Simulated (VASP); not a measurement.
# P2W under strain, part 2 of 4

Aim: follow the pressure of P2W through compression, expansion and shear. All runs use PBEsol. Left out of this account: 1 further run (fields: a reference on another mesh). The start is a cell from a database of measured crystal structures.

VASP 6.6.1; PBEsol; plane waves and PAW (P, W).

Still holding for the runs below: Spin-orbit coupling is off here; with elements this heavy it splits and shifts levels by tenths of an eV or more.

So far, pressure (GPa): step 2 (bands, cell as listed) -2.71.

## 3. Bands, volume times 1.04

The cell is expanded evenly, with fractional positions held.

Contents of INCAR:

```
SYSTEM = P2W
PREC = Accurate
ENCUT = 400
EDIFF = 1E-06
NELM = 100
ISMEAR = -1
SIGMA = 0.05
LREAL = .FALSE.
ALGO = Normal
GGA = PS
NBANDS = 32
LASPH = .TRUE.
LORBIT = 11
LWAVE = .FALSE.
LCHARG = .FALSE.
KPAR = 4
```

Contents of POSCAR:

```
P2W
1.0
    0.0000000000     -3.2096889913      0.0000000000
   -4.3059274662      1.6048444957      0.0000000000
   -0.5964059041      1.6048444957     -6.5922150476
P W
4 2
Direct
    0.8620000000      0.7481000000      0.9759000000
    0.1380000000      0.2519000000      0.0241000000
    0.4012000000      0.1992000000      0.6032000000
    0.5988000000      0.8008000000      0.3968000000
    0.1582000000      0.6099000000      0.7065000000
    0.8418000000      0.3901000000      0.2935000000
```

Contents of KPOINTS:

```
Automatic mesh
0
Gamma
10 10 10
0 0 0
```

Contents of KPOINTS_OPT:

```
Line mode
16
Line-mode
Reciprocal
  0.00000000   0.50000000   0.00000000 X
  0.00000000   0.00000000   0.00000000 GAMMA

  0.00000000   0.00000000   0.00000000 GAMMA
  0.00000000   0.00000000   0.50000000 Y

  0.00000000   0.50000000   0.50000000 L
  0.00000000   0.00000000   0.00000000 GAMMA

  0.00000000   0.00000000   0.00000000 GAMMA
  0.50000000  -0.50000000  -0.50000000 Z

  0.50000000   0.00000000  -0.50000000 N
  0.00000000   0.00000000   0.00000000 GAMMA

  0.00000000   0.00000000   0.00000000 GAMMA
  0.50000000  -0.50000000   0.00000000 M

  0.50000000   0.00000000   0.00000000 R
  0.00000000   0.00000000   0.00000000 GAMMA
```

Potentials, in the order of the species: P and W (PBE family, release 64).

Launch:

```
$ mpirun -np 4 vasp_std
```

The program printed:

```text
[banner, memory and clock lines left out]
running    4 mpi-ranks, on    1 nodes
 distrk:  each k-point on    1 cores,    4 groups
 distr:  one band on    1 cores,    1 groups

 POSCAR found type information on POSCAR P W
 POSCAR found :  2 types and       6 ions
 [... a notice as in an earlier step ...]

 LDA part: xc-table for (Slater+PW92), standard interpolation
 POSCAR, INCAR and KPOINTS ok, starting setup
 FFT: planning ... GRIDC
 FFT: planning ... GRID_SOFT
 FFT: planning ... GRID
 WAVECAR not read
 entering main loop
       N       E                     dE             d eps       ncg     rms          rms(c)
DAV:   1     0.683521471263E+02    0.68352E+02   -0.11205E+04 18048   0.715E+02
DAV:   2    -0.491824209099E+02   -0.11753E+03   -0.10850E+03 21744   0.173E+02
DAV:   3    -0.553676481833E+02   -0.61852E+01   -0.60095E+01 24192   0.358E+01
DAV:   4    -0.554485690826E+02   -0.80921E-01   -0.80768E-01 21824   0.468E+00
DAV:   5    -0.554498921231E+02   -0.13230E-02   -0.13227E-02 24296   0.551E-01    0.351E+01
DAV:   6    -0.539025694558E+02    0.15473E+01   -0.27394E+00 26224   0.939E+00    0.134E+01
DAV:   7    -0.536349504818E+02    0.26762E+00   -0.86351E-01 23888   0.616E+00    0.987E+00
DAV:   8    -0.534963905645E+02    0.13856E+00   -0.17332E-01 24232   0.267E+00    0.657E-01
DAV:   9    -0.534964017743E+02   -0.11210E-04   -0.29931E-02 21728   0.793E-01    0.584E-01
DAV:  10    -0.534960583122E+02    0.34346E-03   -0.19496E-03 23872   0.195E-01    0.310E-01
DAV:  11    -0.534959399298E+02    0.11838E-03   -0.32722E-04 22536   0.850E-02    0.789E-02
DAV:  12    -0.534959471009E+02   -0.71712E-05   -0.85635E-05 23296   0.396E-02    0.213E-02
DAV:  13    -0.534959455954E+02    0.15056E-05   -0.20664E-06 19352   0.739E-03    0.127E-02
DAV:  14    -0.534959442602E+02    0.13351E-05   -0.11363E-06 16576   0.432E-03    0.401E-03
DAV:  15    -0.534959442389E+02    0.21307E-07   -0.12895E-07 13376   0.195E-03
   1 F= -.53495944E+02 E0= -.53489006E+02  d E =-.138770E-01
 Start KPOINTS_OPT (optional k-point list driver)
k-point batch [1-112\112]
       N       E                     dE             ncg
DAV:   1     0.345233148303E+05   -0.19685E+05     7168
DAV:   2     0.211291593586E+05   -0.13394E+05     8664
DAV:   3     0.204077191132E+05   -0.72144E+03     9536
DAV:   4     0.203989141764E+05   -0.88049E+01     8528
DAV:   5     0.203987751912E+05   -0.13899E+00     9704
DAV:   6     0.203987714911E+05   -0.37001E-02     8584
DAV:   7     0.203987713678E+05   -0.12334E-03     9312
DAV:   8     0.203987713627E+05   -0.50850E-05     6648
DAV:   9     0.203987713623E+05   -0.38731E-06     6248
```

The job ended after 69 s (4 MPI ranks of Intel Xeon 6975P-C (Granite Rapids), shared host; peak memory 3 GiB; 4.5 min of CPU time).

From OUTCAR (step 3):

```text
  LATTYP: Found a base centered monoclinic cell.
 ALAT       =     8.6118549324
 B/A-ratio  =     0.3727058824
 C/A-ratio  =     0.8783529412
 COS(beta)  =    -0.4904018891

The static configuration has the point symmetry C_2h.

 Found    282 irreducible k-points:

   ENCUT  =  400.0 eV  29.40 Ry    5.42 a.u.   5.23  7.49 11.11*2*pi/ulx,y,z

   NELECT =      32.0000    total number of electrons

 E-fermi :   8.8539

 k-point     1 :       0.0000    0.0000    0.0000
  band No.  band energies     occupation
    ...
     12       5.9853      2.00000
     13       6.6270      2.00000
     14       6.7838      2.00000
     15       7.1375      2.00000
     16       8.5653      1.99379
     17       9.2434      0.00083
     18       9.8430      0.00000
     19      10.5985      0.00000
     20      11.7149      0.00000
     21      12.2381      0.00000
    ...

 k-point     2 :       0.1000    0.0000   -0.0000
  band No.  band energies     occupation
    ...
     12       5.8942      2.00000
     13       6.1184      2.00000
     14       6.6824      2.00000
     15       7.1022      2.00000
     16       8.6770      1.94347
     17       9.4109      0.00003
     18       9.7141      0.00000
     19      10.7182      0.00000
     20      11.5323      0.00000
     21      12.1463      0.00000
    ...

  Total       -6.1489966     -5.3922974     -6.0539752      0.0000000      0.0000000      0.0475103
  in kB     -108.1318940    -94.8251175   -106.4609147      0.0000000      0.0000000      0.8354831
  external PRESSURE =    -103.1393087 kB  Pullay stress =       0.0000000 kB

  energy-cutoff  :      400.00
  volume of cell :       91.11
      direct lattice vectors                 reciprocal lattice vectors
     0.000000000 -3.209688991  0.000000000    -0.116119002 -0.311556666 -0.065341610
    -4.305927466  1.604844496  0.000000000    -0.232238004  0.000000000  0.021010861
    -0.596405904  1.604844496 -6.592215048     0.000000000  0.000000000 -0.151694080

 POSITION                                       TOTAL-FORCE (eV/Angst)
 -----------------------------------------------------------------------------------
     -3.80330      0.00000     -6.43334         0.196348     -0.000000      0.141683
     -1.09904      0.00000     -0.15887        -0.196348      0.000000     -0.141683
     -1.21749      0.00000     -3.97642        -0.166395      0.000000      0.192420
     -3.68484      0.00000     -2.61579         0.166395     -0.000000     -0.192420
     -3.04755      1.60484     -4.65740         0.119816     -0.000000     -0.005974
     -1.85479     -1.60484     -1.93482        -0.119816      0.000000      0.005974
 -----------------------------------------------------------------------------------
    total drift:                               -0.000000      0.000000      0.000000

  FREE ENERGIE OF THE ION-ELECTRON SYSTEM (eV)
  ---------------------------------------------------
  free  energy   TOTEN  =       -53.4959442389 eV

  energy  without entropy=      -53.4820672005  energy(sigma->0) =      -53.48900572

 total charge
# of ion       s       p       d       tot
------------------------------------------
    1        1.031   1.412   0.000   2.443
    2        1.031   1.412   0.000   2.443
    3        1.035   1.378   0.000   2.413
    4        1.035   1.378   0.000   2.413
    5        0.551   0.657   4.350   5.558
    6        0.551   0.657   4.350   5.558
--------------------------------------------------
tot          5.233   6.895   8.699  20.828

[... 3 parts as in an earlier step ...]

[... 7 further parts left out ...]
```

Numbers from this step:

```yaml
free_energy_toten: -53.4959 eV
energy_at_zero_smearing: -53.4890 eV
fermi_energy: 8.854 eV
pressure: -10.31 GPa
```

The electronic bands at the labelled points (eV, zero at the Fermi level; # counts the bands kept):

```
          point    #10    #11    #12    #13    #14   #15   #16   #17
              X  -1.89  -1.80  -0.97  -0.41   0.64  1.04  1.10  2.12
0.53 of the way  -2.20  -1.95  -1.89  -0.19   0.78  1.33  1.37  2.32
              Γ  -2.23  -2.07  -1.72  -0.29   0.39  0.99  1.74  2.86
0.53 of the way  -2.30  -2.06  -1.74  -0.25   0.76  0.91  1.98  2.91
              Y  -2.87  -1.51  -1.41  -1.00   1.42  1.57  1.98  2.20
      jump to L  -1.84  -1.15  -1.00  -0.44  -0.24  1.48  1.84  1.86
0.53 of the way  -2.15  -2.06  -1.89   0.02   0.83  0.85  1.41  1.88
              Γ  -2.23  -2.07  -1.72  -0.29   0.39  0.99  1.74  2.86
0.53 of the way  -3.05  -2.60  -2.15  -0.09   0.12  1.40  2.03  2.26
              Z  -3.33  -2.67  -1.92   0.33   1.55  1.70  1.96  2.38
      jump to N  -3.03  -2.68  -1.77  -0.87   0.69  1.37  2.04  2.66
0.47 of the way  -3.03  -2.65  -2.32  -0.45   0.47  1.23  1.98  2.57
              Γ  -2.23  -2.07  -1.72  -0.29   0.39  0.99  1.74  2.86
0.47 of the way  -2.99  -2.65  -2.22  -0.37   0.42  1.13  2.08  2.71
              M  -3.03  -2.68  -1.77  -0.87   0.69  1.37  2.04  2.66
      jump to R  -3.33  -2.67  -1.92   0.33   1.55  1.70  1.96  2.38
0.47 of the way  -3.05  -2.60  -2.15  -0.09   0.12  1.40  2.03  2.26
              Γ  -2.23  -2.07  -1.72  -0.29   0.39  0.99  1.74  2.86
```

Of the projections kept (P, W), the largest for each band there; the rest of the weight can lie on other orbitals:

```
point     #10     #11     #12     #13     #14     #15     #16     #17
    X  P 0.58  W 0.74  W 0.81  W 0.90  P 0.50  W 0.65  P 0.57  W 0.57
    Γ  W 0.64  W 0.71  W 0.52  W 0.95  W 0.71  P 0.77  W 0.57  W 0.71
    Y  W 0.71  W 0.54  W 0.67  W 0.71  W 0.69  W 0.57  W 0.65  W 0.56
    L  P 0.78  W 0.79  W 0.77  W 0.87  W 0.98  W 0.60  P 0.71  P 0.59
    Γ  W 0.64  W 0.71  W 0.52  W 0.95  W 0.71  P 0.77  W 0.57  W 0.71
    Z  W 0.74  W 0.74  W 0.63  W 0.85  W 0.63  P 0.70  W 0.64  W 0.84
```

Force by atom:

```
atom  x (eV/Å)  y (eV/Å)  z (eV/Å)   size
  P1     0.196     0.000     0.142  0.242
  P2    -0.196     0.000    -0.142  0.242
  P3    -0.166     0.000     0.192  0.254
  P4     0.166     0.000    -0.192  0.254
  W5     0.120     0.000    -0.006  0.120
  W6    -0.120     0.000     0.006  0.120
```

 The pressure is -10.31 GPa.

For the pressure, step 2 gave -2.71 GPa; this run, with cell volume +4.0 %, gives -10.3 GPa.

## 4. Bands, volume times 1.08

The cell is expanded evenly, with fractional positions held.

INCAR is that of step 3.

POSCAR, as its differences from that of step 3:

```diff
@@ -2,5 +2,5 @@
 1.0
-    0.0000000000     -3.2096889913      0.0000000000
-   -4.3059274662      1.6048444957      0.0000000000
-   -0.5964059041      1.6048444957     -6.5922150476
+    0.0000000000     -3.2503222794      0.0000000000
+   -4.3604386640      1.6251611397      0.0000000000
+   -0.6039561475      1.6251611397     -6.6756696671
 P W
```

KPOINTS is that of step 3.

Contents of KPOINTS_OPT:

```
Line mode
16
Line-mode
Reciprocal
  0.00000000  -0.50000000   0.00000000 X
  0.00000000   0.00000000   0.00000000 GAMMA

  0.00000000   0.00000000   0.00000000 GAMMA
  0.00000000   0.00000000  -0.50000000 Y

  0.00000000  -0.50000000  -0.50000000 L
  0.00000000   0.00000000   0.00000000 GAMMA

  0.00000000   0.00000000   0.00000000 GAMMA
  0.50000000   0.00000000   0.00000000 Z

  0.50000000  -0.50000000   0.00000000 N
  0.00000000   0.00000000   0.00000000 GAMMA

  0.00000000   0.00000000   0.00000000 GAMMA
  0.50000000   0.00000000  -0.50000000 M

  0.50000000  -0.50000000  -0.50000000 R
  0.00000000   0.00000000   0.00000000 GAMMA
```

Launch:

```
$ mpirun -np 4 vasp_std
```

The program printed:

```text
[... set-up lines as in an earlier step ...]
 entering main loop
       N       E                     dE             d eps       ncg     rms          rms(c)
DAV:   1     0.664357531886E+02    0.66436E+02   -0.11120E+04 18048   0.711E+02
DAV:   2    -0.490118937392E+02   -0.11545E+03   -0.10641E+03 21872   0.170E+02
DAV:   3    -0.552285952202E+02   -0.62167E+01   -0.60311E+01 24128   0.357E+01
DAV:   4    -0.553122953352E+02   -0.83700E-01   -0.83538E-01 21808   0.474E+00
DAV:   5    -0.553137007143E+02   -0.14054E-02   -0.14049E-02 24352   0.566E-01    0.326E+01
DAV:   6    -0.536662499841E+02    0.16475E+01   -0.31877E+00 26104   0.101E+01    0.116E+01
DAV:   7    -0.533631217238E+02    0.30313E+00   -0.10225E+00 24232   0.678E+00    0.985E+00
DAV:   8    -0.532026797915E+02    0.16044E+00   -0.21366E-01 24320   0.286E+00    0.637E-01
DAV:   9    -0.532026519918E+02    0.27800E-04   -0.32845E-02 21696   0.828E-01    0.584E-01
DAV:  10    -0.532023259918E+02    0.32600E-03   -0.20555E-03 24080   0.199E-01    0.310E-01
DAV:  11    -0.532022093049E+02    0.11669E-03   -0.35157E-04 22232   0.862E-02    0.730E-02
DAV:  12    -0.532022155781E+02   -0.62732E-05   -0.85018E-05 23248   0.388E-02    0.229E-02
DAV:  13    -0.532022147611E+02    0.81701E-06   -0.19294E-06 18024   0.682E-03
   1 F= -.53202215E+02 E0= -.53194708E+02  d E =-.150126E-01
 Start KPOINTS_OPT (optional k-point list driver)
k-point batch [1-112\112]
       N       E                     dE             ncg
DAV:   1     0.340034866252E+05   -0.20418E+05     7168
DAV:   2     0.208402870895E+05   -0.13163E+05     8688
DAV:   3     0.201352445960E+05   -0.70504E+03     9544
DAV:   4     0.201263796520E+05   -0.88649E+01     8544
DAV:   5     0.201262399392E+05   -0.13971E+00     9632
DAV:   6     0.201262361909E+05   -0.37483E-02     8568
DAV:   7     0.201262360615E+05   -0.12936E-03     9352
DAV:   8     0.201262360561E+05   -0.54066E-05     6720
DAV:   9     0.201262360558E+05   -0.36323E-06     6240
```

Run time: 64 s. Hardware: 4 MPI ranks; peak memory 3.1 GiB; 4.2 min of CPU time.

From OUTCAR (step 4):

```text
  LATTYP: Found a base centered monoclinic cell.
 ALAT       =     8.7208773280
 B/A-ratio  =     0.3727058824
 C/A-ratio  =     0.8783529412
 COS(beta)  =    -0.4904018891

The static configuration has the point symmetry C_2h.

 Found    282 irreducible k-points:

   ENCUT  =  400.0 eV  29.40 Ry    5.42 a.u.   5.30  7.59 11.25*2*pi/ulx,y,z

   NELECT =      32.0000    total number of electrons

 E-fermi :   8.3767

 k-point     1 :       0.0000    0.0000    0.0000
  band No.  band energies     occupation
    ...
     12       5.6198      2.00000
     13       6.2267      2.00000
     14       6.3809      2.00000
     15       6.6881      2.00000
     16       8.1163      1.98912
     17       8.7097      0.00256
     18       9.3046      0.00000
     19      10.0682      0.00000
     20      11.1354      0.00000
     21      11.5301      0.00000
    ...

 k-point     2 :       0.1000    0.0000    0.0000
  band No.  band energies     occupation
    ...
     12       5.5248      2.00000
     13       5.7482      2.00000
     14       6.2746      2.00000
     15       6.6500      2.00000
     16       8.2194      1.91745
     17       8.8797      0.00009
     18       9.1619      0.00000
     19      10.1669      0.00000
     20      10.9180      0.00000
     21      11.4860      0.00000
    ...

  Total      -10.1342964     -8.7074957    -10.1937133      0.0000000      0.0000000      0.0223952
  in kB     -171.6140096   -147.4525904   -172.6201747      0.0000000      0.0000000      0.3792402
  external PRESSURE =    -163.8955916 kB  Pullay stress =       0.0000000 kB

  energy-cutoff  :      400.00
  volume of cell :       94.61
      direct lattice vectors                 reciprocal lattice vectors
     0.000000000 -3.250322279  0.000000000    -0.114667362 -0.307661799 -0.064524754
    -4.360438664  1.625161140  0.000000000    -0.229334725  0.000000000  0.020748198
    -0.603956148  1.625161140 -6.675669667     0.000000000  0.000000000 -0.149797706

 POSITION                                       TOTAL-FORCE (eV/Angst)
 -----------------------------------------------------------------------------------
     -3.85144      0.00000     -6.51479         0.282934      0.000000      0.215850
     -1.11295      0.00000     -0.16088        -0.282934     -0.000000     -0.215850
     -1.23291     -0.00000     -4.02676        -0.357415     -0.000000      0.230462
     -3.73149      0.00000     -2.64891         0.357415      0.000000     -0.230462
     -3.08613      1.62516     -4.71636         0.233868      0.000000     -0.063594
     -1.87827     -1.62516     -1.95931        -0.233868     -0.000000      0.063594
 -----------------------------------------------------------------------------------
    total drift:                               -0.000000      0.000000      0.000000

  FREE ENERGIE OF THE ION-ELECTRON SYSTEM (eV)
  ---------------------------------------------------
  free  energy   TOTEN  =       -53.2022147611 eV

  energy  without entropy=      -53.1872021501  energy(sigma->0) =      -53.19470846

 total charge
# of ion       s       p       d       tot
------------------------------------------
    1        1.033   1.389   0.000   2.422
    2        1.033   1.389   0.000   2.422
    3        1.037   1.357   0.000   2.395
    4        1.037   1.357   0.000   2.395
    5        0.533   0.617   4.260   5.410
    6        0.533   0.617   4.260   5.410
--------------------------------------------------
tot          5.207   6.726   8.520  20.454

[... 3 parts as in an earlier step ...]

[... 7 further parts left out ...]
```

This step gave:

| Property | Result |
| --- | --- |
| SCF cycles | 13 |
| free energy (TOTEN) | -53.2022 eV |
| energy at zero smearing | -53.1947 eV |
| Fermi energy | 8.377 eV |
| pressure | -16.39 GPa |

Electronic bands along the path, in eV, zero at the Fermi level; # counts the bands kept:

```
          point    #10    #11    #12    #13    #14   #15   #16   #17
              X  -1.85  -1.73  -0.95  -0.38   0.61  0.99  0.99  2.01
0.53 of the way  -2.13  -1.88  -1.85  -0.18   0.69  1.29  1.29  2.15
              Γ  -2.15  -2.00  -1.69  -0.26   0.33  0.93  1.69  2.76
0.47 of the way  -2.15  -2.06  -1.75  -0.17   0.68  0.72  1.87  2.84
              Y  -2.78  -1.49  -1.35  -0.97   1.35  1.43  1.88  2.11
      jump to L  -1.79  -1.12  -0.97  -0.43  -0.22  1.41  1.72  1.73
0.47 of the way  -2.06  -1.86  -1.83   0.04   0.57  0.90  1.27  1.65
              Γ  -2.15  -2.00  -1.69  -0.26   0.33  0.93  1.69  2.76
0.47 of the way  -2.92  -2.40  -2.00  -0.14   0.06  1.23  1.91  2.34
              Z  -3.19  -2.56  -1.87   0.31   1.49  1.64  1.85  2.28
      jump to N  -2.92  -2.62  -1.71  -0.82   0.64  1.32  1.92  2.49
0.47 of the way  -2.92  -2.55  -2.26  -0.42   0.44  1.14  1.84  2.45
              Γ  -2.15  -2.00  -1.69  -0.26   0.33  0.93  1.69  2.76
0.53 of the way  -2.92  -2.55  -2.26  -0.42   0.44  1.14  1.84  2.45
              M  -2.92  -2.62  -1.71  -0.82   0.64  1.32  1.92  2.49
      jump to R  -3.19  -2.56  -1.87   0.31   1.49  1.64  1.85  2.28
0.53 of the way  -2.92  -2.40  -2.00  -0.14   0.06  1.23  1.91  2.34
              Γ  -2.15  -2.00  -1.69  -0.26   0.33  0.93  1.69  2.76
```

Of the projections kept (P, W), the largest for each band there; the rest of the weight can lie on other orbitals:

```
point     #10     #11     #12     #13     #14     #15     #16     #17
    X  P 0.57  W 0.75  W 0.81  W 0.90  P 0.51  W 0.65  P 0.56  W 0.61
    Γ  W 0.64  W 0.73  W 0.52  W 0.96  W 0.73  P 0.78  W 0.59  W 0.71
    Y  W 0.62  W 0.54  W 0.67  W 0.71  W 0.70  W 0.59  W 0.67  W 0.56
    L  P 0.79  W 0.79  W 0.77  W 0.87  W 0.98  W 0.62  P 0.72  P 0.57
    Γ  W 0.64  W 0.73  W 0.52  W 0.96  W 0.73  P 0.78  W 0.59  W 0.71
    Z  W 0.74  W 0.74  W 0.63  W 0.85  W 0.66  P 0.68  W 0.65  W 0.84
```

Force by atom:

```
atom  x (eV/Å)  y (eV/Å)  z (eV/Å)   size
  P1     0.283     0.000     0.216  0.356
  P2    -0.283     0.000    -0.216  0.356
  P3    -0.357     0.000     0.230  0.425
  P4     0.357     0.000    -0.230  0.425
  W5     0.234     0.000    -0.064  0.242
  W6    -0.234     0.000     0.064  0.242
```

 The pressure is -16.39 GPa.

Between step 2 and this run (cell volume +8.0 %) the value for the pressure moves from -2.71 GPa to -16.4 GPa.

(Part 2 of 4 ends here.)

[Lines on the potential files, build, host, timing and source positions are cut from VASP's logs without a mark.]

[Logs are printed without paths, hosts, clocks, repeated set-up lines and the standing remarks that a program may print on its own settings, such as how far it seeks lower states.]

[Hosts, paths, dates, database ids (printed as entryN), source tags and the programs' standing remarks are cut or masked in the printed files.]

[A measured line is paired with the nearest computed mode of its activity, which favours agreement.]

[In band tables of VASP the shares of atoms and orbitals are scaled to a sum of 1 inside the atoms' spheres.]
